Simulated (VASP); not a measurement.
All values below come from LDA (Ceperley-Alder, Perdew-Zunger), VASP's LDA PAW potentials (set 64) (plane waves; VASP). For the first row: Run with 520 eV cut-off, 9×9×9 Γ-centred mesh, Gaussian smearing of 0.050 eV, potentials Ga_d P.

| system | energy (eV/atom) |
|---|---|
| GaP (zinc blende) | -5.2262 |
| Ga atom | -0.1457 |
| P atom | -1.5106 |

Atoms are spin-polarised in a large box without symmetry, with the spin fixed by Hund's rule, and may not be in the lowest state of each functional; no zero-point energy is added.

Q: What is the cohesive energy per atom of GaP?

A: The references average (1×(-0.1457) + 1×(-1.5106))/2 = -0.8281 eV, so the cohesive energy is -0.8281 − (-5.2262) = 4.398 eV/atom. Measured: 3.610 eV/atom at 0 K (as given by Daniel Mejia-Rodriguez et al., Physical Review B (2018), arXiv:1807.09216; static lattice: zero-point vibration energy added).
